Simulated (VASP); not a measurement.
# LiIn (Fd-3m) in VASP: a series of runs

The runs below take LiIn through single point, relaxation of cell and atoms, with PBEsol.

All numbers are computed with VASP 6.6.1; they aren't measurements. Logs are shortened: lines on timing, memory, paths and dates and some standing lists are left out, and cuts for length are marked.

## (1) The cell of the first run

It takes space group Fd-3m (No. 227, cubic). Conventional cell: a = 6.774 Å, b = 6.774 Å, c = 6.774 Å, α = 90.00°, β = 90.00°, γ = 90.00°. Within 3.9 Å of Li (site symmetry -43m) lie 4 Li at 2.93 Å and 10 In at 2.93 to 3.39 Å. In (site symmetry -43m) has 4 In at 2.93 Å and 10 Li at 2.93 to 3.39 Å within 3.9 Å.

## (2) Single point, PBEsol

Input file INCAR:

```
SYSTEM = LiIn
PREC = Accurate ; ENCUT = 520
EDIFF = 1E-6 ; ISMEAR = -1
SIGMA = 0.1 ; LREAL = .FALSE.
LASPH = .TRUE. ; NELM = 60
ALGO = Normal ; ISIF = 2
LWAVE = .FALSE. ; LCHARG = .TRUE.
GGA = PS ; LELF = .TRUE.
LVHAR = .TRUE. ; NBANDS = 24
```

Input file KPOINTS:

```
regular mesh
0
G
  6 6 6
  0 0 0
```

Input file POSCAR:

```
LiIn
1.0
    4.7901853995      0.0000000000      0.0000000000
    2.3950926997      4.1484222448      0.0000000000
    2.3950926997      1.3828074149      3.9111700007
Li In
2 2
Direct
    0.5000000000      0.5000000000      0.5000000000
    0.7500000000      0.7500000000      0.7500000000
    0.0000000000      0.0000000000      0.0000000000
    0.2500000000      0.2500000000      0.2500000000
```

Potentials or basis: VASP PAW PBE potentials, release 64 (Li_sv, In_d).

The run is started by

```sh
> cat potpaw_PBE.64/Li_sv/POTCAR potpaw_PBE.64/In_d/POTCAR > POTCAR
> mpirun -np 1 vasp_std > vasp.out
```

OUTCAR:

```text
SYSTEM = LiIn
   PREC = Accurate
   ENCUT = 520
   EDIFF = 1E-6
   ISMEAR = -1
   LREAL = .FALSE.
   LASPH = .TRUE.
   NELM = 60
   ISIF = 2
   GGA = PS

 ion  position               nearest neighbor table
   1  0.500  0.500  0.500-   4 2.93   4 2.93   4 2.93   4 2.93
   2  0.750  0.750  0.750-   3 2.93   3 2.93   3 2.93   3 2.93
   3  0.000  0.000  0.000-   2 2.93   4 2.93   2 2.93   4 2.93   2 2.93   4 2.93   2 2.93   4 2.93

   4  0.250  0.250  0.250-   1 2.93   3 2.93   3 2.93   1 2.93   3 2.93   1 2.93   3 2.93   1 2.93

  LATTYP: Found a face centered cubic cell.
 ALAT       =     6.7743451582

  Lattice vectors:

 A1 = (   4.7901853995,   0.0000000000,   0.0000000000)
 A2 = (   2.3950926997,   4.1484222448,   0.0000000000)
 A3 = (   2.3950926997,   1.3828074149,   3.9111700007)

Analysis of symmetry for initial positions (statically):
=====================================================================
 Subroutine PRICEL returns:
 Original cell was already a primitive cell.

 Routine SETGRP: Setting up the symmetry group for a
 face centered cubic supercell.

 Subroutine GETGRP returns: Found 48 space group operations
 (whereof 24 operations were pure point group operations)
 out of a pool of 48 trial point group operations.

The static configuration has the point symmetry T_d .
 The point group associated with its full space group is O_h .

Analysis of symmetry for dynamics (positions and initial velocities):
=====================================================================
 Subroutine PRICEL returns:
 Original cell was already a primitive cell.

 Routine SETGRP: Setting up the symmetry group for a
 face centered cubic supercell.

 Subroutine GETGRP returns: Found 48 space group operations
 (whereof 24 operations were pure point group operations)
 out of a pool of 48 trial point group operations.

The dynamic configuration has the point symmetry T_d .
 The point group associated with its full space group is O_h .

 Subroutine INISYM returns: Found 48 space group operations
 (whereof 24 operations are pure point group operations),
 and found     1 'primitive' translations

----------------------------------------------------------------------------------------

                                     Primitive cell

  volume of cell :      77.7216

  direct lattice vectors                    reciprocal lattice vectors
     4.790185400  0.000000000  0.000000000     0.208760187 -0.120527750 -0.085225989
     2.395092700  4.148422245  0.000000000     0.000000000  0.241055500 -0.085225989
     2.395092700  1.382807415  3.911170001     0.000000000  0.000000000  0.255677968

  length of vectors
     4.790185400  4.790185399  4.790185399     0.255677968  0.255677968  0.255677968

  position of ions in fractional coordinates (direct lattice)
     0.500000000  0.500000000  0.500000000
     0.750000000  0.750000000  0.750000000
     0.000000000  0.000000000  0.000000000
     0.250000000  0.250000000  0.250000000

  ion indices of the primitive-cell ions
   primitive index   ion index
                 1           1
                 2           2
                 3           3
                 4           4

----------------------------------------------------------------------------------------

 KPOINTS: regular mesh

Automatic generation of k-mesh.
 Grid dimensions read from file:
 generate k-points for:    6    6    6

 Generating k-lattice:

  Cartesian coordinates                     Fractional coordinates (reciprocal lattice)
     0.034793365 -0.020087958 -0.014204332     0.166666667  0.000000000  0.000000000
     0.000000000  0.040175917 -0.014204332     0.000000000  0.166666667  0.000000000
     0.000000000  0.000000000  0.042612995     0.000000000  0.000000000  0.166666667

  Length of vectors
     0.042612995  0.042612995  0.042612995

  Shift w.r.t. Gamma in fractional coordinates (k-lattice)
     0.000000000  0.000000000  0.000000000

 Subroutine IBZKPT returns following result:
 ===========================================

 Found     16 irreducible k-points:

 Following reciprocal coordinates:
            Coordinates               Weight
  0.000000  0.000000  0.000000      1.000000
  0.166667  0.000000 -0.000000      8.000000
  0.333333 -0.000000 -0.000000      8.000000
  0.500000  0.000000 -0.000000      4.000000
  0.166667  0.166667 -0.000000      6.000000
  0.333333  0.166667 -0.000000     24.000000
[... 8 lines left out ...]
 -0.333333  0.333333  0.166667     24.000000
 -0.333333  0.500000  0.166667     12.000000
   k-points           NKPTS =     16   k-points in BZ     NKDIM =     16   number of bands    NBANDS=     24
   number of dos      NEDOS =    301   number of ions     NIONS =      4
   total plane-waves  NPLWV =  46656
   dimension x,y,z NGX =    36 NGY =   36 NGZ =   36
   dimension x,y,z NGXF=    72 NGYF=   72 NGZF=   72
   ions per type =               2   2
   NGX,Y,Z   is equivalent  to a cutoff of  12.49, 12.49, 12.49 a.u.
   NGXF,Y,Z  is equivalent  to a cutoff of  24.99, 24.99, 24.99 a.u.
 SYSTEM =  LiIn
   PREC   = accura    normal or accurate (medium, high low for compatibility)
   ISTART =      0    job   : 0-new  1-cont  2-samecut
   ICHARG =      2    charge: 1-file 2-atom 10-const
   ISPIN  =      1    spin polarized calculation?
   LNONCOLLINEAR =      F non collinear calculations
   LSORBIT =      F    spin-orbit coupling
   LASPH  =      T    aspherical Exc in radial PAW
   ENCUT  =  520.0 eV  38.22 Ry    6.18 a.u.   8.91  8.91  8.91*2*pi/ulx,y,z
   NELM   =     60;   NELMIN=  2; NELMDL= -5     # of ELM steps
   EDIFF  = 0.1E-05   stopping-criterion for ELM
   LREAL  =      F    real-space projection
   EDIFFG = 0.1E-04   stopping-criterion for IOM
   NSW    =      0    number of steps for IOM
   IBRION =     -1    ionic relax: 0-MD 1-quasi-New 2-CG
   NFREE  =      0    steps in history (QN), initial steepest desc. (CG)
   ISIF   =      2    stress and relaxation
   ISYM   =      2    0-nonsym 1-usesym 2-fastsym
   POTIM  = 0.5000    time-step for ionic-motion
   TEBEG  =    0.0;   TEEND  =   0.0 temperature during run
   PSTRESS=    0.0 pullay stress
   NELECT =      32.0000    total number of electrons
   NUPDOWN=      -1.0000    fix difference up-down
   EMIN   =  10.00;   EMAX   =-10.00  energy-range for DOS
   EFERMI =   0.00;   METHOD = LEGACY
   ISMEAR =    -1;   SIGMA  =   0.10  broadening in eV -4-tet -1-fermi 0-gaus
   EFERMI_NEDOS =   21; number of points for ismear=-14 and -15
   IALGO  =     38    algorithm
   IMIX   =      4    mixing-type and parameters
     AMIX     =   0.40;   BMIX     =  1.00
     AMIX_MAG =   1.60;   BMIX_MAG =  1.00
  volume/ion in A,a.u.               =      19.43       131.12
  Fermi-wavevector in a.u.,A,eV,Ry     =   1.217898  2.301493 20.181181  1.483275
  Thomas-Fermi vector in A             =   2.353203
   LORBIT       =      0    0 simple, 1 ext, 2 COOP (PROOUT), +10 PAW based schemes
   GGA     = PS    functional components
   LHFCALC =     F    Hartree Fock is set to
   AEXX    =    0.0000 exact exchange contribution
   IVDW    =     0    specifies the selected vdW correction
   LEPSILON=     F    determine dielectric tensor
   LRPA    =     F    only Hartree local field effects (RPA)
 non-spin polarized calculation
  energy-cutoff  :      520.00
  volume of cell :       77.72
 maximum number of plane-waves:      2121
   NGX = 17   NGY = 17   NGZ = 17

 number of electron      31.9999992 magnetization

 Free energy of the ion-electron system (eV)
  ---------------------------------------------------
  ext. energy  EPLUGINS =         0.00000000
  ---------------------------------------------------
  free energy    TOTEN  =       -11.07549003 eV

  energy without entropy =      -11.02913171  energy(sigma->0) =      -11.05231087

 E-fermi :   6.3918     XC(G=0):  -9.6284

 val. band max:        6.3747874107   @ k =  -0.1667   0.1667   0.0000
 cond. band min:       6.3958908677   @ k =   0.5000   0.5000  -0.0000
 fundamental gap:      0.0211034570
 Fermi energy:         6.3918433922

 k-point     1 :       0.0000    0.0000    0.0000
  band No.  band energies     occupation
      1     -40.4206      2.00000
      2     -40.3999      2.00000
      3      -8.7906      2.00000
      4      -8.7906      2.00000
      5      -8.7906      2.00000
      6      -8.7394      2.00000
[... 16 lines left out ...]
     23       9.8158      0.00000
     24      10.3260      0.00000

 k-point     2 :       0.1667    0.0000   -0.0000
  band No.  band energies     occupation
      1     -40.4196      2.00000
      2     -40.4009      2.00000
      3      -8.8153      2.00000
      4      -8.8153      2.00000
      5      -8.7843      2.00000
      6      -8.7038      2.00000
[... 16 lines left out ...]
     23      10.0728      0.00000
     24      11.5584      0.00000

 k-point     3 :       0.3333   -0.0000   -0.0000
  band No.  band energies     occupation
      1     -40.4170      2.00000
      2     -40.4034      2.00000
      3      -8.8308      2.00000
      4      -8.8308      2.00000
      5      -8.7730      2.00000
      6      -8.6733      2.00000
[... 16 lines left out ...]
     23      11.8593      0.00000
     24      14.9165      0.00000
[... 298 lines left out ...]
 k-point    15 :      -0.3333    0.3333    0.1667
  band No.  band energies     occupation
      1     -40.4128      2.00000
      2     -40.4077      2.00000
      3      -8.8795      2.00000
      4      -8.8615      2.00000
      5      -8.6972      2.00000
      6      -8.6032      2.00000
[... 16 lines left out ...]
     23      14.0821      0.00000
     24      14.0999      0.00000

 k-point    16 :      -0.3333    0.5000    0.1667
  band No.  band energies     occupation
      1     -40.4103      2.00000
      2     -40.4103      2.00000
      3      -8.8707      2.00000
      4      -8.8707      2.00000
      5      -8.6643      2.00000
      6      -8.6643      2.00000
[... 16 lines left out ...]
     23      14.4182      0.00000
     24      14.4182      0.00000

------------------------ aborting loop because EDIFF is reached ----------------------------------------

  FORCE on cell =-STRESS in cart. coord.  units (eV):
  Direction    XX          YY          ZZ          XY          YZ          ZX
  --------------------------------------------------------------------------------------
  -------------------------------------------------------------------------------------
  Total       -0.0114015     -0.0114015     -0.0114015      0.0000000      0.0000000      0.0000000
  in kB       -0.2350330     -0.2350330     -0.2350330      0.0000000      0.0000000      0.0000000
  external PRESSURE =      -0.2350330 kB  Pullay stress =       0.0000000 kB

 VOLUME and BASIS-vectors are now :
 -----------------------------------------------------------------------------
  energy-cutoff  :      520.00
  volume of cell :       77.72
      direct lattice vectors                 reciprocal lattice vectors
     4.790185400  0.000000000  0.000000000     0.208760187 -0.120527750 -0.085225989
     2.395092700  4.148422245  0.000000000     0.000000000  0.241055500 -0.085225989
     2.395092700  1.382807415  3.911170001     0.000000000  0.000000000  0.255677968

 POSITION                                       TOTAL-FORCE (eV/Angst)
 -----------------------------------------------------------------------------------
      4.79019      2.76561      1.95559         0.000000     -0.000000      0.000000
      7.18528      4.14842      2.93338        -0.000000      0.000000     -0.000000
      0.00000      0.00000      0.00000         0.000000      0.000000     -0.000000
      2.39509      1.38281      0.97779        -0.000000     -0.000000      0.000000
 -----------------------------------------------------------------------------------
    total drift:                                0.000000      0.000000      0.000000

  FREE ENERGIE OF THE ION-ELECTRON SYSTEM (eV)
  ---------------------------------------------------
  free  energy   TOTEN  =       -11.0754900330 eV

  energy  without entropy=      -11.0291317138  energy(sigma->0) =      -11.05231087
```

Wall time 25 s (1 thread of AMD EPYC 7R43 (Zen 3), shared host); peak memory 0.17 GiB.

Results:

| Quantity | Value |
| --- | --- |
| Free energy | -11.0755 eV |
| Band gap on the k mesh | zero (bands 16 and 17 overlap by 0.70 eV) |

Caveat: the cutoff is under 1.25 times the usual one of these potentials, so pressure, stress and relaxed cells hold a basis-set (Pulay) error; the PAW data sets were made with another functional, which shifts forces and pressure a little; spin-orbit coupling is left out, which moves the levels of the heavy elements.

## (3) Relaxation of cell and atoms, PBEsol

This run uses another cell than the first one, of 19.53 Å³/atom.

Input file INCAR:

```
SYSTEM = LiIn
  ALGO = Normal
  EDIFF = 1E-7
  EDIFFG = -0.01
  ENCUT = 600
  GGA = PS
  IBRION = 2
  ISIF = 3
  ISMEAR = -1
  LASPH = .True.
  LCHARG = .False.
  LREAL = .False.
  LWAVE = .False.
  NELM = 80
  NSW = 80
  PREC = Accurate
  SIGMA = 0.1
```

Input file KPOINTS:

```
k-points
0
Gamma
  6 6 6
  0 0 0
```

Input file POSCAR:

```
LiIn
1.0
    4.7984270000      0.0000000000      0.0000000000
    2.3992135000      4.1555596802      0.0000000000
    2.3992135000      1.3851865601      3.9178992393
Li In
2 2
Direct
    0.5000000000      0.5000000000      0.5000000000
    0.7500000000      0.7500000000      0.7500000000
    0.0000000000      0.0000000000      0.0000000000
    0.2500000000      0.2500000000      0.2500000000
```

Potentials or basis: VASP PAW PBE potentials, release 64 (Li_sv, In_d).

The run is started by

```sh
> cat potpaw_PBE.64/Li_sv/POTCAR potpaw_PBE.64/In_d/POTCAR > POTCAR
> mpirun -np 1 vasp_std > vasp.out
```

Run time: 48 s. Hardware: 1 thread of AMD EPYC 7R43 (Zen 3), shared host; peak memory 0.22 GiB.

Results (log left out):

```yaml
Free_energy: -11.0770 eV
Relaxed_volume: 19.47 Å³/atom
Relaxed_cell: a = 4.793 Å, b = 4.793 Å, c = 4.793 Å, α = 60.00°, β = 60.00°, γ = 60.00°
Space_group_after_relaxing_to_0.1_Å: Fd-3m (No. 227)
Energy_gained_by_relaxing: 0.1 meV/atom
Ionic_steps: 2
Pressure_after_relaxing: -0.1 GPa
Band_gap_on_the_k_mesh: zero (bands 16 and 17 overlap by 0.71 eV)
```

Step by step:
| step | energy change (eV) | largest force (eV/Å) | pressure (GPa) | volume (Å³) |
| --- | --- | --- | --- | --- |
| 1 | 0.0000 | 0.0000 | -0.19 | 78.12 |
| 2 | -0.0002 | 0.0000 | -0.07 | 77.86 |

Final structure:
```
Li In
1.0
     4.79311    0.00000    0.00000
     2.39655    4.15095    0.00000
     2.39655    1.38365    3.91356
Li In
2 2
Direct
  0.50000 0.50000 0.50000
  0.75000 0.75000 0.75000
  0.00000 0.00000 0.00000
  0.25000 0.25000 0.25000
```

Levels at points of the mesh, in eV from the Fermi level:
| k point | band 13 | band 14 | band 15 | band 16 | band 17 | band 18 | band 19 | band 20 |
| --- | --- | --- | --- | --- | --- | --- | --- | --- |
| (0.00, 0.00, 0.00) | -9.30 | 0.64 | 0.71 | 0.71 | 0.71 | 1.09 | 1.09 | 1.09 |
| (0.50, 0.00, 0.00) | -7.72 | -5.60 | -0.76 | -0.76 | 0.05 | 1.00 | 1.00 | 3.73 |
| (0.50, 0.50, 0.00) | -6.34 | -6.34 | -2.80 | -2.80 | 0.00 | 0.00 | 6.73 | 6.73 |

Caveat: the cutoff is under 1.25 times the usual one of these potentials, so pressure, stress and relaxed cells hold a basis-set (Pulay) error; the PAW data sets were made with another functional, which shifts forces and pressure a little; spin-orbit coupling is left out, which moves the levels of the heavy elements.
